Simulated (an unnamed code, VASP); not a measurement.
# PbF2 (Fluorocronite) in two plane-wave programs, part 2 of 2

One calculation is typed for both programs; each brings its own data sets. How far apart do they land? The cell is taken from a series of runs on this material, whose earlier steps may have relaxed, scaled, displaced or heated it; both programs get it as it stands.

VASP 6.6.1 and the unnamed code.

So far: Set-up; VASP: relaxation of cell and atoms, RPBE.

## 3. The unnamed code: relaxation of cell and atoms, RPBE

Level of this step: the unnamed code beside VASP: Kohn-Sham DFT, plane waves, RPBE (unnamed code).

The unnamed code runs on its default PAW (the set named soft_2) files.

The same cell, functional, mesh and smearing now go to the unnamed code, which takes its cutoff from its data sets.

The input, input.yaml:

```yaml
crystal:
  lattice:
    - [0.0, 2.96985, 2.96985]
    - [2.96985, 0.0, 2.96985]
    - [2.96985, 2.96985, 0.0]
  atoms:
    - { symbol: Pb, position: [0.0, 0.0, 0.0] }
    - { symbol: F, position: [0.25, 0.25, 0.25] }
    - { symbol: F, position: [0.75, 0.75, 0.75] }
kpoints:
  mp_grid: { grid: [6, 6, 6] }
hamiltonian:
  xc: rpbe
scf:
  occupations: { method: gaussian, width: 0.02 }
output:
  forces: true
  stress: true
  eigenvalues: true
  write_density: true
  write_potential: true
  elf: true
  volumetric_format: npy
relax:
  adjacent_minimum: "off"
  f_tol: 0.005
  max_steps: 60
  cell: { stress_tol: 0.03 }
```

Launch:

```
$ dft run input.yaml --threads 4 --pin off --max-ram 8192MiB --backend cpu --events-out ev --progress --plain --runs-dir out
```

Numbers of over 12 decimals in the logs are rounded to 6 here.

What it wrote:

```text
Engine: dft, aarch64-unknown-linux-gnu
Pseudopotentials: kind: paw
Pseudopotential: Pb, paw, valence charge 14, recommended cutoff 420 eV (normal), Pb.paw
Pseudopotential: F, paw, valence charge 7, recommended cutoff 420 eV (normal), F.paw
Functional definition: RPBE
  parameter kappa = 0.804
  parameter beta = 0.066725
  exchange = rpbe_x(kappa = kappa, mu = beta*pi^2/3)
  correlation = pbe_c(beta = beta)
Crystal: 3 atoms, lattice volume = 52.388 Å³
Basis set: ecut = 420 eV, 965 PW (Γ), exchange–correlation on 60×60×60 points (8 copies of the dense FFT grid, shifted against one another)
Bands: 18, of which v1, the nominal top of the filled ones, is band 14 counted from 1 (13 counted from 0)
Symmetry: 48 space group operations
Space group: Fm-3m (ITA 225), of the structure as read, at distance tolerance 3.7e-5 Å
k-points: 16 of 216
Non-local potential: Pb, projectors of the file, l = 0: 2, l = 1: 2, l = 2: 2, l = 3: 2
Non-local potential: F, projectors of the file, l = 0: 2, l = 1: 2, l = 2: 1
PAW form: soft (Blöchl's): semilocal exchange-correlation on the pseudo side does not see the compensation charge
PAW frozen core: Pb, regenerated for the run's functional, and the local potential with it (the file was generated under x = pbe(κ = 0.804, μ = 0.219515), c = pbe(β = 0.066725))
PAW frozen core: F, regenerated for the run's functional, and the local potential with it (the file was generated under x = pbe(κ = 0.804, μ = 0.219515), c = pbe(β = 0.066725))
PAW one-centre angular grid: Pb, 590 points (default); XC on 64 Gauss nodes
PAW one-centre angular grid: F, 110 points (default); XC on 64 Gauss nodes
Initial density: superposition of atomic densities (neutral atoms: chi_scale 0, normalization atom), corrected by the library's trained network
Initial wavefunctions: pseudopotential atomic-orbital guess
Functional: x = rpbe, c = pbe(β = 0.066725)
SCF iter   1: F=—  HF=-13544.109307 eV  |F-HF|=—  |Δ(HF+E_count)|=         —  Δρ=5.01e-3  dr2=1.24e-2  ethr=1.77e-3  ⟨swp⟩=5.9  Hψ=1418  notcnv=0
preconditioner: auto → none  [insulator: Δε(μ)=4.623 eV  Ē_g=17.389 eV  σ=0.020 eV  W_gap=1.00  n_scr=14 (ndim 8)  ℏωp=27.1 eV  f_vac=0.132  D(μ)=0.00/eV (n_scr^D=0)  ε∞_Penn≈3.4]
SCF iter   2: F=—  HF=-13544.106814 eV  |F-HF|=—  |Δ(HF+E_count)|=   2.49e-3  Δρ=3.49e-3  dr2=2.80e-3  ethr=4.42e-5  ⟨swp⟩=2.6  Hψ=703  notcnv=0
SCF iter   3: F=—  HF=-13544.106140 eV  |F-HF|=—  |Δ(HF+E_count)|=   6.74e-4  Δρ=8.06e-4  dr2=2.61e-4  ethr=1.00e-5  ⟨swp⟩=2.2  Hψ=574  notcnv=0
SCF iter   4: F=—  HF=-13544.106192 eV  |F-HF|=—  |Δ(HF+E_count)|=   5.27e-5  Δρ=2.93e-4  dr2=2.09e-5  ethr=9.33e-7  ⟨swp⟩=3.0  Hψ=527  notcnv=0
SCF iter   5: F=—  HF=-13544.106178 eV  |F-HF|=—  |Δ(HF+E_count)|=   1.48e-5  Δρ=2.32e-5  dr2=1.68e-7  ethr=7.46e-8  ⟨swp⟩=2.0  Hψ=464  notcnv=0
SCF iter   6: F=-13544.106178 eV  HF=-13544.106178 eV  |F-HF|=2.05e-9  |Δ(HF+E_count)|=   4.29e-7  Δρ=4.61e-6  dr2=8.80e-9  ethr=3.57e-10  ⟨swp⟩=9.6  Hψ=2025  notcnv=0
SCF 1 converged in 6 iterations: F = -13544.106178 eV  dr2 = 8.80e-9
  greatest PAW one-centre occupation: 0.984 electrons in one spin orbital (limit 2), on the Pb atom at site 0 (counted from 0), in its partial waves of l = 2
relax step   1: F+E_penalty+E_count = -13544.10617803 eV  Δ(F+E_penalty+E_count) = +0.000e0 eV  max|allowed force component| = 6.168e-18 eV/Å  Δτ_max = 0.0000 Å  P = +5.423 GPa  Ω = 52.388 Å³  (6 SCF iters, dr2 threshold 1.00e-7 eV, accepted)
[...]
relax step   5: F+E_penalty+E_count = -13544.17284642 eV  Δ(F+E_penalty+E_count) = -1.474e-2 eV  max|allowed force component| = 2.698e-17 eV/Å  Δτ_max = 0.0000 Å  P = +0.554 GPa  Ω = 56.166 Å³  stress off target by 5.54e-1 GPa  SCF on the basis re-selected at this cell (its energy is not comparable with the rows above)  (7 SCF iters)
[...]
relax step   6: F+E_penalty+E_count = -13544.17262915 eV  Δ(F+E_penalty+E_count) = +2.173e-4 eV  max|allowed force component| = 2.660e-17 eV/Å  Δτ_max = 0.0000 Å  P = +0.088 GPa  Ω = 56.604 Å³  energy of the carried Pulay correction = -1.089e-3 eV  (5 SCF iters, dr2 threshold 3.00e-7 eV, accepted)
[...]
relax step   7: F+E_penalty+E_count = -13544.17243710 eV  Δ(F+E_penalty+E_count) = +1.920e-4 eV  max|allowed force component| = 7.401e-17 eV/Å  Δτ_max = 0.0000 Å  P = +0.001 GPa  Ω = 56.687 Å³  energy of the carried Pulay correction = -1.305e-3 eV  (5 SCF iters, dr2 threshold 1.92e-8 eV, accepted)
[...]
relax step   8: F+E_penalty+E_count = -13544.17412593 eV  Δ(F+E_penalty+E_count) = -1.689e-3 eV  max|allowed force component| = 6.785e-17 eV/Å  Δτ_max = 0.0000 Å  P = +0.021 GPa  Ω = 56.687 Å³  stress off target by 2.09e-2 GPa  SCF on the basis re-selected at this cell (its energy is not comparable with the rows above)  (6 SCF iters)
basis re-selected at this cell: Δ(F+E_penalty+E_count) = -1.689e-3 eV, ΔP = +0.020 GPa vs the last step (what re-selecting the basis moved, of the pressure what is left beyond the Pulay correction that the steps carried, after the strain that the cell walked since its last selection, with what the two solves' SCF thresholds leave and, on support functions, any second-order correction that the steps lacked; it is no m [...]
SCF converged after 6 iterations
Free energy (F): -13544.174126 eV
Harris-Foulkes:  -13544.174126 eV  (|F-HF|=7.28e-12)
Internal energy: -13544.174126 eV  (E = F + TS)
E sigma→0 (E₀):  -13544.174126 eV
Fermi energy:    6.265960 eV
--- Per-component energies (eV) ---
  E_band       = -144.499603
  E_kinetic    = 697.653450
  E_local      = -2347.988101  (includes V_loc(G=0)·N_el)
  E_nonlocal   = 494.526470
  E_hartree    = 903.024769
  E_xc         = -382.988529
  E_vxc        = -337.906599  (∫ρ·V_xc dr)
  E_paw        = -10819.652964  (= ΣΔE_a)
  E_vpaw       = -456.838557  (= ΣTr[D̂ρ^β])
  E_aug_tail   = 0.004168  (compensation charges beyond the density's cutoff)
  E_ewald      = -2088.785847
  E_core_change = 0.032458  (= ΣΔE_core)
  E_smearing   = -0.000000  (= −TS)
  E_closure    = 0.000000  (closes the sum)
  Σ components = -13544.174126   (vs F -13544.174126, Δ=0.00e0)
--- Forces (eV/Å), atoms counted from 1 ---
  atom   1  Pb    -0.00000000     0.00000000     0.00000000
  atom   2  F     -0.00000000    -0.00000000    -0.00000000
  atom   3  F      0.00000000     0.00000000     0.00000000
  max |Σ_I F_I| component: 1.85e-17 eV/Å
--- Stress (GPa, compression-positive) ---
        0.020902      -0.000000      -0.000000
       -0.000000       0.020902       0.000000
       -0.000000      -0.000000       0.020902
  P = ⅓ Tr σ = 0.0209 GPa (0.209 kbar)
--- Band table (eV; the first three rows and the last of 16) ---
  k-point 0: bands = [... 10 lower, 2.0449, 2.5077, 2.5077, 2.5077, 10.7475, 10.7475, 10.7475, 14.7002]
  k-point 1: bands = [... 10 lower, 2.0069, 2.4667, 2.4667, 2.9899, 10.0403, 10.9218, 10.9218, 15.9569]
  k-point 2: bands = [... 10 lower, 1.9348, 2.3852, 2.3852, 3.6963, 9.3338, 11.2739, 11.2739, 17.1416]
  k-point 15: bands = [... 10 lower, 2.3417, 2.8334, 2.9097, 3.9536, 9.2773, 10.7714, 11.4598, 14.1357]
--- Relaxed structure (6 steps of the walk, 6 accepted, 2 SCFs on fresh bases) ---
  F+E_penalty+E_count = -13544.17412593 eV   max|allowed force component| = 6.785e-17 eV/Å   (the final SCF, on the basis selected at the relaxed cell)
  cell:  # Å, volume = 56.6869 Å³
    - [0, 3.048954, 3.048954]
    - [3.048954, 0, 3.048954]
    - [3.048954, 3.048954, 0]
  atoms:
    - { symbol: Pb, position: [0, 0, 0] }
    - { symbol: F, position: [0.25, 0.25, 0.25] }
    - { symbol: F, position: [0.75, 0.75, 0.75] }
```

It took 3.3 s on 4 threads of Arm Neoverse V1, shared host; peak memory 0.34 GiB.

## 4. Comparison

Known differences besides the potentials themselves: the cutoff is 420 eV in the unnamed code and 600 eV in VASP; the unnamed code makes its cores anew for this functional, VASP keeps those of its PBE data sets; the unnamed code adds a Pulay correction to the stress that steers its cell, VASP none. Total energies have different zeros and are not compared.

The two programs side by side:

```
                                         quantity  unnamed  VASP  difference
                                      volume (Å³)   56.69  56.50     +0.32 %
edge a after relaxation, in the typed setting (Å)   4.312  4.307     +0.11 %
```

## 5. Outcome

| Quantity | Value |
| --- | --- |
| difference in volume (relaxation of cell and atoms, RPBE) | 0.32 % |

The difference in volume is 0.32 % (relaxation of cell and atoms, RPBE), within the 1.2 % picked in this series as the mark of a large difference, as far as the stopping tolerances let one tell. Such differences can come from data sets, numerical settings and the points named under the comparisons, not from the functional's error against experiment.

[Lines on the potential files, build, host, timing and source positions are cut from VASP's logs without a mark.]

[Logs are printed without paths, hosts, clocks, repeated set-up lines and the standing remarks that a program may print on its own settings, such as how far it seeks lower states.]

[Hosts, paths, dates, database ids (printed as entryN), source tags and the programs' standing remarks are cut or masked in the printed files.]

[VASP runs that did not converge can be left out without a line of their own.]
